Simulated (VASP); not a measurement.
# NaAu2 (Fd-3m) in VASP: a series of runs

NaAu2 is run at these levels: r2SCAN; tasks: single point.

All numbers are computed with VASP 6.6.1; they aren't measurements. Logs are shortened: lines on timing, memory, paths and dates and some standing lists are left out, and cuts for length are marked.

## (1) The cell of the first run

Symmetry: Fd-3m, No. 227, cubic system. Conventional cell: a = 7.847 Å, b = 7.847 Å, c = 7.847 Å, α = 90.00°, β = 90.00°, γ = 90.00°. Na (site symmetry -43m) has 12 Au at 3.25 Å and 4 Na at 3.40 Å within 4.3 Å. Au (site symmetry -3m) has 6 Au at 2.77 Å and 6 Na at 3.25 Å within 3.7 Å.

## (2) Single point, r2SCAN

Contents of POSCAR:

```
NaAu2
1.0
    0.0000000000      3.9237024809      3.9237024809
    3.9237024809      0.0000000000      3.9237024809
    3.9237024809      3.9237024809      0.0000000000
Na Au
2 4
Direct
    0.0000000000      0.0000000000      0.0000000000
    0.2500000000      0.2500000000      0.2500000000
    0.6250000000      0.6250000000      0.6250000000
    0.1250000000      0.6250000000      0.6250000000
    0.6250000000      0.6250000000      0.1250000000
    0.6250000000      0.1250000000      0.6250000000
```

Contents of INCAR.step1:

```
SYSTEM = NaAu2
  PREC = Accurate
  ENCUT = 520
  ISMEAR = -1
  SIGMA = 0.1
  LREAL = .False.
  LASPH = .True.
  NELM = 80
  NBANDS = 38
  GGA = PE
  ALGO = Normal
  EDIFF = 1E-4
  LWAVE = .True.
  LCHARG = .False.
```

Contents of INCAR.step2:

```
SYSTEM = NaAu2
  PREC = Accurate
  ENCUT = 520
  EDIFF = 1E-6
  ISMEAR = -1
  SIGMA = 0.1
  LREAL = .False.
  LASPH = .True.
  NELM = 80
  ALGO = Normal
  ISIF = 2
  LWAVE = .False.
  LCHARG = .False.
  METAGGA = R2SCAN
  LMIXTAU = .True.
  NBANDS = 38
  ISTART = 1
```

Contents of KPOINTS:

```
Automatic mesh
0
Gamma
  7 7 7
  0 0 0
```

Potentials or basis: VASP PAW PBE potentials, release 64 (Na_pv, Au).

Started as:

```console
$ cat potpaw_PBE.64/Na_pv/POTCAR potpaw_PBE.64/Au/POTCAR > POTCAR
$ cp INCAR.step1 INCAR
$ mpirun -np 1 vasp_std > vasp.out
$ cp INCAR.step2 INCAR
$ mpirun -np 1 vasp_std > vasp.out
```

OUTCAR:

```text
SYSTEM = NaAu2
   PREC = Accurate
   ENCUT = 520
   EDIFF = 1E-6
   ISMEAR = -1
   LREAL = .False.
   LASPH = .True.
   NELM = 80
   ISIF = 2
   METAGGA = R2SCAN
   ISTART = 1

 ion  position               nearest neighbor table
   1  0.000  0.000  0.000-
   2  0.250  0.250  0.250-
   3  0.625  0.625  0.625-   4 2.77   5 2.77   6 2.77   5 2.77   6 2.77   4 2.77
   4  0.125  0.625  0.625-   3 2.77   5 2.77   6 2.77   3 2.77   5 2.77   6 2.77
   5  0.625  0.625  0.125-   3 2.77   3 2.77   4 2.77   6 2.77   6 2.77   4 2.77
   6  0.625  0.125  0.625-   3 2.77   5 2.77   3 2.77   4 2.77   5 2.77   4 2.77

  LATTYP: Found a face centered cubic cell.
 ALAT       =     7.8474049618

  Lattice vectors:

 A1 = (   0.0000000000,   3.9237024809,   3.9237024809)
 A2 = (   3.9237024809,   0.0000000000,   3.9237024809)
 A3 = (   3.9237024809,   3.9237024809,   0.0000000000)

Analysis of symmetry for initial positions (statically):
=====================================================================
 Subroutine PRICEL returns:
 Original cell was already a primitive cell.

 Routine SETGRP: Setting up the symmetry group for a
 face centered cubic supercell.

 Subroutine GETGRP returns: Found 48 space group operations
 (whereof 24 operations were pure point group operations)
 out of a pool of 48 trial point group operations.

The static configuration has the point symmetry T_d .
 The point group associated with its full space group is O_h .

Analysis of symmetry for dynamics (positions and initial velocities):
=====================================================================
 Subroutine PRICEL returns:
 Original cell was already a primitive cell.

 Routine SETGRP: Setting up the symmetry group for a
 face centered cubic supercell.

 Subroutine GETGRP returns: Found 48 space group operations
 (whereof 24 operations were pure point group operations)
 out of a pool of 48 trial point group operations.

The dynamic configuration has the point symmetry T_d .
 The point group associated with its full space group is O_h .

 Subroutine INISYM returns: Found 48 space group operations
 (whereof 24 operations are pure point group operations),
 and found     1 'primitive' translations

----------------------------------------------------------------------------------------

                                     Primitive cell

  volume of cell :     120.8143

[... 92 lines left out ...]
   LREAL  =      F    real-space projection
   EDIFFG = 0.1E-04   stopping-criterion for IOM
   NSW    =      0    number of steps for IOM
   IBRION =     -1    ionic relax: 0-MD 1-quasi-New 2-CG
   NFREE  =      0    steps in history (QN), initial steepest desc. (CG)
   ISIF   =      2    stress and relaxation
   ISYM   =      2    0-nonsym 1-usesym 2-fastsym
   POTIM  = 0.5000    time-step for ionic-motion
   TEBEG  =    0.0;   TEEND  =   0.0 temperature during run
   PSTRESS=    0.0 pullay stress
   NELECT =      58.0000    total number of electrons
   NUPDOWN=      -1.0000    fix difference up-down
   EMIN   =  10.00;   EMAX   =-10.00  energy-range for DOS
   EFERMI =   0.00;   METHOD = LEGACY
   ISMEAR =    -1;   SIGMA  =   0.10  broadening in eV -4-tet -1-fermi 0-gaus
   EFERMI_NEDOS =   21; number of points for ismear=-14 and -15
   IALGO  =     38    algorithm
   IMIX   =      4    mixing-type and parameters
     AMIX     =   0.40;   BMIX     =  1.00
     AMIX_MAG =   1.60;   BMIX_MAG =  1.00
  volume/ion in A,a.u.               =      20.14       135.88
  Fermi-wavevector in a.u.,A,eV,Ry     =   1.281872  2.422387 22.357047  1.643197
  Thomas-Fermi vector in A             =   2.414217
   LORBIT       =      0    0 simple, 1 ext, 2 COOP (PROOUT), +10 PAW based schemes
   METAGGA = R2SCAN    functional components
   LHFCALC =     F    Hartree Fock is set to
   AEXX    =    0.0000 exact exchange contribution
   IVDW    =     0    specifies the selected vdW correction
   LEPSILON=     F    determine dielectric tensor
   LRPA    =     F    only Hartree local field effects (RPA)
 non-spin polarized calculation
  energy-cutoff  :      520.00
  volume of cell :      120.81
 maximum number of plane-waves:      3287
 NGX is ok and might be reduce to    42
   NGX = 21   NGY = 21   NGZ = 21

 number of electron      58.0000004 magnetization

 Free energy of the ion-electron system (eV)
  ---------------------------------------------------
  ext. energy  EPLUGINS =         0.00000000
  ---------------------------------------------------
  free energy    TOTEN  =      -211.92427100 eV

  energy without entropy =     -211.88810283  energy(sigma->0) =     -211.90618692

 E-fermi :   5.5304     XC(G=0): -11.1625

 val. band max:        5.2921821376   @ k =  -0.1429   0.1429   0.0000
 cond. band min:       5.5702596286   @ k =   0.2857   0.1429   0.0000
 fundamental gap:      0.2780774910
 Fermi energy:         5.5304019013

 k-point     1 :       0.0000    0.0000    0.0000
  band No.  band energies     occupation
      1     -19.7128      2.00000
      2     -19.7123      2.00000
      3     -19.7123      2.00000
      4     -19.6888      2.00000
      5     -19.6884      2.00000
      6     -19.6884      2.00000
[... 809 lines left out ...]
     37      14.4905      0.00000
     38      14.5806      0.00000

------------------------ aborting loop because EDIFF is reached ----------------------------------------

  FORCE on cell =-STRESS in cart. coord.  units (eV):
  Direction    XX          YY          ZZ          XY          YZ          ZX
  --------------------------------------------------------------------------------------
  -------------------------------------------------------------------------------------
  Total        0.0027570      0.0027570      0.0027570      0.0000000     -0.0000000      0.0000000
  in kB        0.0365617      0.0365617      0.0365617      0.0000000     -0.0000000      0.0000000
  external PRESSURE =       0.0365617 kB  Pullay stress =       0.0000000 kB

 VOLUME and BASIS-vectors are now :
 -----------------------------------------------------------------------------
  energy-cutoff  :      520.00
  volume of cell :      120.81
      direct lattice vectors                 reciprocal lattice vectors
     0.000000000  3.923702481  3.923702481    -0.127430661  0.127430661  0.127430661
     3.923702481  0.000000000  3.923702481     0.127430661 -0.127430661  0.127430661
     3.923702481  3.923702481  0.000000000     0.127430661  0.127430661 -0.127430661

 POSITION                                       TOTAL-FORCE (eV/Angst)
 -----------------------------------------------------------------------------------
      0.00000      0.00000      0.00000        -0.000000     -0.000000     -0.000000
      1.96185      1.96185      1.96185         0.000000      0.000000      0.000000
      4.90463      4.90463      4.90463         0.000000      0.000000      0.000000
      4.90463      2.94278      2.94278         0.000000      0.000000      0.000000
      2.94278      2.94278      4.90463        -0.000000      0.000000      0.000000
      2.94278      4.90463      2.94278        -0.000000      0.000000      0.000000
 -----------------------------------------------------------------------------------
    total drift:                                0.000000      0.000000      0.000000

  FREE ENERGIE OF THE ION-ELECTRON SYSTEM (eV)
  ---------------------------------------------------
  free  energy   TOTEN  =      -211.9242710015 eV

  energy  without entropy=     -211.8881028306  energy(sigma->0) =     -211.90618692
```

OUTCAR.step1:

```text
SYSTEM = NaAu2
   PREC = Accurate
   ENCUT = 520
   ISMEAR = -1
   LREAL = .False.
   LASPH = .True.
[... 1051 lines left out ...]
      4.90463      2.94278      2.94278        -0.000000      0.000000     -0.000000
      2.94278      2.94278      4.90463        -0.000000      0.000000     -0.000000
      2.94278      4.90463      2.94278        -0.000000      0.000000     -0.000000
 -----------------------------------------------------------------------------------
    total drift:                                0.000000      0.000000      0.000000

  FREE ENERGIE OF THE ION-ELECTRON SYSTEM (eV)
  ---------------------------------------------------
  free  energy   TOTEN  =       -17.7609807615 eV

  energy  without entropy=      -17.7235292871  energy(sigma->0) =      -17.74225502
```

It took 3 min on 1 thread of Intel Xeon 6975P-C (Granite Rapids), shared host; peak memory 0.32 GiB.

What came out:

```yaml
Free_energy: -211.9243 eV
Pressure: 0.0 GPa
Band_gap_on_the_k_mesh: zero (bands 29 and 30 overlap by 1.51 eV)
```

Levels at points of the mesh, in eV from the Fermi level:
| k point | band 27 | band 28 | band 29 | band 30 | band 31 | band 32 |
| --- | --- | --- | --- | --- | --- | --- |
| (0.00, 0.00, 0.00) | -1.60 | 0.19 | 1.09 | 1.09 | 1.09 | 3.29 |

Caveat: the PAW data sets were made with another functional, which shifts forces and pressure a little; spin-orbit coupling is left out, which moves the levels of the heavy elements.

## (3) Single point, r2SCAN

This run uses another cell than the first one, of 18.93 Å³/atom.

Changes to POSCAR since step 2:

```diff
@@ -2,5 +2,5 @@
 1.0
-    0.0000000000      3.9237024809      3.9237024809
-    3.9237024809      0.0000000000      3.9237024809
-    3.9237024809      3.9237024809      0.0000000000
+    0.0000000000      3.8436044400      3.8436044400
+    3.8436044400      0.0000000000      3.8436044400
+    3.8436044400      3.8436044400      0.0000000000
 Na Au
```

Contents of INCAR.step1:

```
SYSTEM = NaAu2
PREC = Accurate
ENCUT = 520
ISMEAR = -1
SIGMA = 0.1
LREAL = .FALSE.
LASPH = .TRUE.
NELM = 100
NBANDS = 38
GGA = PE
ALGO = Normal
EDIFF = 1E-4
LWAVE = .TRUE.
LCHARG = .FALSE.
```

Contents of INCAR.step2:

```
SYSTEM = NaAu2
PREC = Accurate
ENCUT = 520
EDIFF = 1E-6
ISMEAR = -1
SIGMA = 0.1
LREAL = .FALSE.
LASPH = .TRUE.
NELM = 100
ALGO = Normal
ISIF = 2
LWAVE = .FALSE.
LCHARG = .FALSE.
METAGGA = R2SCAN
LMIXTAU = .TRUE.
NBANDS = 38
ISTART = 1
```

Contents of KPOINTS:

```
Automatic mesh
0
G
  8 8 8
  0 0 0
```

Potentials or basis: VASP PAW PBE potentials, release 64 (Na_pv, Au).

Started as:

```console
$ cat potpaw_PBE.64/Na_pv/POTCAR potpaw_PBE.64/Au/POTCAR > POTCAR
$ cp INCAR.step1 INCAR
$ mpirun -np 1 vasp_std > vasp.out
$ cp INCAR.step2 INCAR
$ mpirun -np 1 vasp_std > vasp.out
```

Run time: 3 min. Hardware: 1 thread of Intel Xeon 6975P-C (Granite Rapids), shared host; peak memory 0.31 GiB.

It converged, with:

```
Free energy            : -211.7657 eV
Pressure               : 6.3 GPa
Band gap on the k mesh : zero (bands 29 and 30 overlap by 2.07 eV)
```

Levels at points of the mesh, in eV from the Fermi level:
```tsv
k point	band 27	band 28	band 29	band 30	band 31	band 32
(0.00, 0.00, 0.00)	-1.47	0.13	1.03	1.03	1.03	3.31
(0.50, 0.00, 0.00)	-3.23	-1.47	0.62	1.95	1.95	2.46
(0.50, 0.50, 0.00)	-3.27	-3.27	0.74	0.74	0.97	0.97
```

Caveat: the cell stands under pressure; the PAW data sets were made with another functional, which shifts forces and pressure a little; spin-orbit coupling is left out, which moves the levels of the heavy elements.
